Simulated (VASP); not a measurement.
A run of VASP 6.6.1 is set up as follows.

Contents of INCAR:

```
SYSTEM = LuAs
PREC = Accurate
ENCUT = 520
EDIFF = 1E-7
ISMEAR = 0
SIGMA = 0.022
LREAL = .False.
LASPH = .True.
NELM = 60
ALGO = Fast
ISIF = 2
LWAVE = .False.
LCHARG = .False.
GGA = PE
NBANDS = 22
```

The input KPOINTS:

```
regular mesh
0
Gamma
  8 8 8
  0 0 0
```

File POSCAR:

```
LuAs
1.0
    0.0000000000      2.8381907470      2.8381907470
    2.8381907470      0.0000000000      2.8381907470
    2.8381907470      2.8381907470      0.0000000000
Lu As
1 1
Direct
    0.5000000000      0.5000000000      0.5000000000
    0.0000000000      0.0000000000      0.0000000000
```

Potentials or basis: VASP PAW PBE potentials, release 64 (Lu, As).

Launch:

```sh
$ cat potpaw_PBE.64/Lu/POTCAR potpaw_PBE.64/As/POTCAR > POTCAR
$ mpirun -np 1 vasp_std > vasp.out
```

Task: Estimate the band gap on the k mesh.

Result: None (metal or under the smearing width).

Task: What does it give for the pressure?

Result: 1.2 GPa.

The run has no spin-orbit coupling, so splittings on Lu are missing.

Time and hardware: the PBE single point behind this (2 atoms in its input) took 48 s of wall time on one MPI rank of Intel Xeon Platinum 8559C (Emerald Rapids). The host was shared with other jobs.
